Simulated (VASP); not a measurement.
# CuO (F-43m) in VASP: further runs

The runs below take CuO through single point, relaxation of cell and atoms, with PBE.

All numbers are computed with VASP 6.6.1; they aren't measurements. Logs are shortened: lines on timing, memory, paths and dates and some standing lists are left out, and cuts for length are marked.

### Step 1. The cell of the first run

It takes space group F-43m (No. 216, cubic). Conventional cell: a = 4.524 Å, b = 4.524 Å, c = 4.524 Å, α = 90.00°, β = 90.00°, γ = 90.00°. Around Cu (site symmetry -43m) lie 4 O at 1.96 Å. O (site symmetry -43m) has 4 Cu at 1.96 Å as nearest neighbours.

Measurements of this composition are mostly on another form, of space group No. 15.

### Step 2. Single point, PBE (S -> O on all its sites, cell and atoms relaxed)

Contents of INCAR:

```
ALGO = Normal ; EDIFF = 1E-6
ENCUT = 520 ; GGA = PE
ISIF = 2 ; ISMEAR = 0
LASPH = T ; LCHARG = F
LREAL = F ; LWAVE = F
NBANDS = 16 ; NELM = 100
PREC = Accurate ; SIGMA = 0.1
```

Contents of KPOINTS:

```
k-points
0
Gamma
  16 16 16
```

Contents of POSCAR:

```
CuO
1.0
    0.0000000000      2.2617585346      2.2617585346
    2.2617585346      0.0000000000      2.2617585346
    2.2617585346      2.2617585346      0.0000000000
Cu O
1 1
Direct
    0.2500000000      0.2500000000      0.2500000000
    0.0000000000      0.0000000000      0.0000000000
```

Potentials or basis: VASP PAW PBE potentials, release 64 (Cu, O).

Command:

```console
cat potpaw_PBE.64/Cu/POTCAR potpaw_PBE.64/O/POTCAR > POTCAR
mpirun -np 1 vasp_std > vasp.out
```

OUTCAR:

```text
EDIFF = 1E-6
   ENCUT = 520
   GGA = PE
   ISIF = 2
   ISMEAR = 0
   LASPH = T
   LREAL = F
   NELM = 100
   PREC = Accurate

 ion  position               nearest neighbor table
   1  0.250  0.250  0.250-   2 1.96   2 1.96   2 1.96   2 1.96
   2  0.000  0.000  0.000-   1 1.96   1 1.96   1 1.96   1 1.96

  LATTYP: Found a face centered cubic cell.
 ALAT       =     4.5235170692

  Lattice vectors:

 A1 = (   0.0000000000,   2.2617585346,   2.2617585346)
 A2 = (   2.2617585346,   0.0000000000,   2.2617585346)
 A3 = (   2.2617585346,   2.2617585346,   0.0000000000)

Analysis of symmetry for initial positions (statically):
=====================================================================
 Subroutine PRICEL returns:
 Original cell was already a primitive cell.

 Routine SETGRP: Setting up the symmetry group for a
 face centered cubic supercell.

 Subroutine GETGRP returns: Found 24 space group operations
 (whereof 24 operations were pure point group operations)
 out of a pool of 48 trial point group operations.

The static configuration has the point symmetry T_d .

Analysis of symmetry for dynamics (positions and initial velocities):
=====================================================================
 Subroutine PRICEL returns:
 Original cell was already a primitive cell.

 Routine SETGRP: Setting up the symmetry group for a
 face centered cubic supercell.

 Subroutine GETGRP returns: Found 24 space group operations
 (whereof 24 operations were pure point group operations)
 out of a pool of 48 trial point group operations.

The dynamic configuration has the point symmetry T_d .

 Subroutine INISYM returns: Found 24 space group operations
 (whereof 24 operations are pure point group operations),
 and found     1 'primitive' translations

----------------------------------------------------------------------------------------

                                     Primitive cell

  volume of cell :      23.1403

  direct lattice vectors                    reciprocal lattice vectors
     0.000000000  2.261758535  2.261758535    -0.221066923  0.221066923  0.221066923
     2.261758535  0.000000000  2.261758535     0.221066923 -0.221066923  0.221066923
     2.261758535  2.261758535  0.000000000     0.221066923  0.221066923 -0.221066923

  length of vectors
     3.198609594  3.198609594  3.198609594     0.382899143  0.382899143  0.382899143

  position of ions in fractional coordinates (direct lattice)
     0.250000000  0.250000000  0.250000000
     0.000000000  0.000000000  0.000000000

  ion indices of the primitive-cell ions
   primitive index   ion index
                 1           1
                 2           2

----------------------------------------------------------------------------------------

 KPOINTS: k-points

Automatic generation of k-mesh.
 Grid dimensions read from file:
 generate k-points for:   16   16   16

 Generating k-lattice:

  Cartesian coordinates                     Fractional coordinates (reciprocal lattice)
    -0.013816683  0.013816683  0.013816683     0.062500000  0.000000000  0.000000000
     0.013816683 -0.013816683  0.013816683     0.000000000  0.062500000  0.000000000
     0.013816683  0.013816683 -0.013816683     0.000000000  0.000000000  0.062500000

  Length of vectors
     0.023931196  0.023931196  0.023931196

  Shift w.r.t. Gamma in fractional coordinates (k-lattice)
     0.000000000  0.000000000  0.000000000

 Subroutine IBZKPT returns following result:
 ===========================================

 Found    145 irreducible k-points:

 Following reciprocal coordinates:
            Coordinates               Weight
  0.000000  0.000000  0.000000      1.000000
  0.062500  0.000000  0.000000      8.000000
  0.125000  0.000000  0.000000      8.000000
  0.187500  0.000000  0.000000      8.000000
  0.250000  0.000000  0.000000      8.000000
  0.312500  0.000000  0.000000      8.000000
[... 16 lines left out ...]
 -0.125000  0.062500  0.000000     24.000000
 -0.062500  0.062500  0.000000     12.000000
 [... further k-points ...]
   k-points           NKPTS =    145   k-points in BZ     NKDIM =    145   number of bands    NBANDS=     16
   number of dos      NEDOS =    301   number of ions     NIONS =      2
   total plane-waves  NPLWV =  13824
   dimension x,y,z NGX =    24 NGY =   24 NGZ =   24
   dimension x,y,z NGXF=    48 NGYF=   48 NGZF=   48
   ions per type =               1   1
   NGX,Y,Z   is equivalent  to a cutoff of  12.47, 12.47, 12.47 a.u.
   NGXF,Y,Z  is equivalent  to a cutoff of  24.95, 24.95, 24.95 a.u.
 SYSTEM =  unknown system
   PREC   = accura    normal or accurate (medium, high low for compatibility)
   ISTART =      0    job   : 0-new  1-cont  2-samecut
   ICHARG =      2    charge: 1-file 2-atom 10-const
   ISPIN  =      1    spin polarized calculation?
   LNONCOLLINEAR =      F non collinear calculations
   LSORBIT =      F    spin-orbit coupling
   LASPH  =      T    aspherical Exc in radial PAW
   ENCUT  =  520.0 eV  38.22 Ry    6.18 a.u.   5.95  5.95  5.95*2*pi/ulx,y,z
   NELM   =    100;   NELMIN=  2; NELMDL= -5     # of ELM steps
   EDIFF  = 0.1E-05   stopping-criterion for ELM
   LREAL  =      F    real-space projection
   EDIFFG = 0.1E-04   stopping-criterion for IOM
   NSW    =      0    number of steps for IOM
   IBRION =     -1    ionic relax: 0-MD 1-quasi-New 2-CG
   NFREE  =      0    steps in history (QN), initial steepest desc. (CG)
   ISIF   =      2    stress and relaxation
   ISYM   =      2    0-nonsym 1-usesym 2-fastsym
   POTIM  = 0.5000    time-step for ionic-motion
   TEBEG  =    0.0;   TEEND  =   0.0 temperature during run
   PSTRESS=    0.0 pullay stress
   NELECT =      17.0000    total number of electrons
   NUPDOWN=      -1.0000    fix difference up-down
   EMIN   =  10.00;   EMAX   =-10.00  energy-range for DOS
   EFERMI =   0.00;   METHOD = LEGACY
   ISMEAR =     0;   SIGMA  =   0.10  broadening in eV -4-tet -1-fermi 0-gaus
   EFERMI_NEDOS =   21; number of points for ismear=-14 and -15
   IALGO  =     38    algorithm
   IMIX   =      4    mixing-type and parameters
     AMIX     =   0.40;   BMIX     =  1.00
     AMIX_MAG =   1.60;   BMIX_MAG =  1.00
  volume/ion in A,a.u.               =      11.57        78.08
  Fermi-wavevector in a.u.,A,eV,Ry     =   1.477185  2.791475 29.688942  2.182076
  Thomas-Fermi vector in A             =   2.591620
   LORBIT       =      0    0 simple, 1 ext, 2 COOP (PROOUT), +10 PAW based schemes
   GGA     = PE    functional components
   LHFCALC =     F    Hartree Fock is set to
   AEXX    =    0.0000 exact exchange contribution
   IVDW    =     0    specifies the selected vdW correction
   LEPSILON=     F    determine dielectric tensor
   LRPA    =     F    only Hartree local field effects (RPA)
 non-spin polarized calculation
 Gauss-broadening in eV      SIGMA  =   0.10
  energy-cutoff  :      520.00
  volume of cell :       23.14
 maximum number of plane-waves:       636
   NGX = 11   NGY = 11   NGZ = 11

 number of electron      17.0000022 magnetization

 Free energy of the ion-electron system (eV)
  ---------------------------------------------------
  ext. energy  EPLUGINS =         0.00000000
  ---------------------------------------------------
  free energy    TOTEN  =        -9.56267473 eV

  energy without entropy =       -9.54969678  energy(sigma->0) =       -9.55618575

 E-fermi :   4.0087     XC(G=0): -11.0372

 val. band max:        4.0029732660   @ k =  -0.1250   0.0625   0.0000
 cond. band min:       4.0095257549   @ k =  -0.1875   0.1250   0.0000
 fundamental gap:      0.0065524889
 Fermi energy:         4.0087320184

 k-point     1 :       0.0000    0.0000    0.0000
  band No.  band energies     occupation
      1     -14.8768      2.00000
      2      -0.8765      2.00000
      3      -0.8765      2.00000
      4      -0.8765      2.00000
      5       1.9741      2.00000
      6       1.9741      2.00000
[... 8 lines left out ...]
     15      25.0723      0.00000
     16      25.0905      0.00000

 k-point     2 :       0.0625    0.0000    0.0000
  band No.  band energies     occupation
      1     -14.8534      2.00000
      2      -0.9416      2.00000
      3      -0.8642      2.00000
      4      -0.8641      2.00000
      5       1.9697      2.00000
      6       1.9697      2.00000
[... 8 lines left out ...]
     15      24.6612      0.00000
     16      24.6612      0.00000

 k-point     3 :       0.1250    0.0000    0.0000
  band No.  band energies     occupation
      1     -14.7859      2.00000
      2      -1.1125      2.00000
      3      -0.8295      2.00000
      4      -0.8295      2.00000
      5       1.9598      2.00000
      6       1.9598      2.00000
[... 8 lines left out ...]
     15      24.0514      0.00000
     16      24.0514      0.00000

 k-point     4 :       0.1875    0.0000    0.0000
  band No.  band energies     occupation
      1     -14.6833      2.00000
      2      -1.3345      2.00000
      3      -0.7793      2.00000
      4      -0.7793      2.00000
      5       1.9532      2.00000
      6       1.9532      2.00000
[... 8 lines left out ...]
     15      23.6984      0.00000
     16      23.6984      0.00000
[... 324 lines left out ...]
 k-point    22 :      -0.1875    0.0625    0.0000
  band No.  band energies     occupation
      1     -14.6265      2.00000
      2      -1.4284      2.00000
      3      -0.7621      2.00000
      4      -0.7510      2.00000
      5       1.9136      2.00000
      6       1.9893      2.00000
[... 8 lines left out ...]
     15      22.9631      0.00000
     16      24.9514      0.00000

 k-point    23 :      -0.1250    0.0625    0.0000
  band No.  band energies     occupation
      1     -14.7360      2.00000
      2      -1.2196      2.00000
      3      -0.8082      2.00000
      4      -0.8044      2.00000
      5       1.9266      2.00000
      6       1.9812      2.00000
[... 8 lines left out ...]
     15      23.1749      0.00000
     16      25.2957      0.00000

 k-point    24 :      -0.0625    0.0625    0.0000
  band No.  band energies     occupation
      1     -14.8153      2.00000
      2      -1.0398      2.00000
      3      -0.8447      2.00000
      4      -0.8446      2.00000
      5       1.9488      2.00000
      6       1.9776      2.00000
[... 8 lines left out ...]
     15      23.7310      0.00000
     16      25.4662      0.00000

 [... further k-points ...]
[... 5 lines left out ...]
  --------------------------------------------------------------------------------------
  -------------------------------------------------------------------------------------
  Total        0.0819065      0.0819065      0.0819065      0.0000000      0.0000000      0.0000000
  in kB        5.6710082      5.6710082      5.6710082      0.0000000      0.0000000      0.0000000
  external PRESSURE =       5.6710082 kB  Pullay stress =       0.0000000 kB

 VOLUME and BASIS-vectors are now :
 -----------------------------------------------------------------------------
  energy-cutoff  :      520.00
  volume of cell :       23.14
      direct lattice vectors                 reciprocal lattice vectors
     0.000000000  2.261758535  2.261758535    -0.221066923  0.221066923  0.221066923
     2.261758535  0.000000000  2.261758535     0.221066923 -0.221066923  0.221066923
     2.261758535  2.261758535  0.000000000     0.221066923  0.221066923 -0.221066923

 POSITION                                       TOTAL-FORCE (eV/Angst)
 -----------------------------------------------------------------------------------
      1.13088      1.13088      1.13088         0.000000      0.000000      0.000000
      0.00000      0.00000      0.00000        -0.000000     -0.000000     -0.000000
 -----------------------------------------------------------------------------------
    total drift:                               -0.000001     -0.000001     -0.000002

  FREE ENERGIE OF THE ION-ELECTRON SYSTEM (eV)
  ---------------------------------------------------
  free  energy   TOTEN  =        -9.5626747303 eV

  energy  without entropy=       -9.5496967755  energy(sigma->0) =       -9.55618575
```

Run time: 26 s. Hardware: 1 thread of Intel Xeon 6975P-C (Granite Rapids), shared host; peak memory 0.17 GiB.

Results:

| Property | Result |
| --- | --- |
| Free energy | -9.5627 eV |
| Pressure | 0.6 GPa |
| Band gap on the k mesh | none (metal or under the smearing width) |

Caveat: an odd number of electrons without spin polarisation forces a metal; a magnetic or distorted state may lie lower; the run has no spin polarisation; semilocal functionals often make such compounds metallic where correlation or magnetic order opens a gap, which also shifts bond lengths.

(Continued in part 2 of 2.)
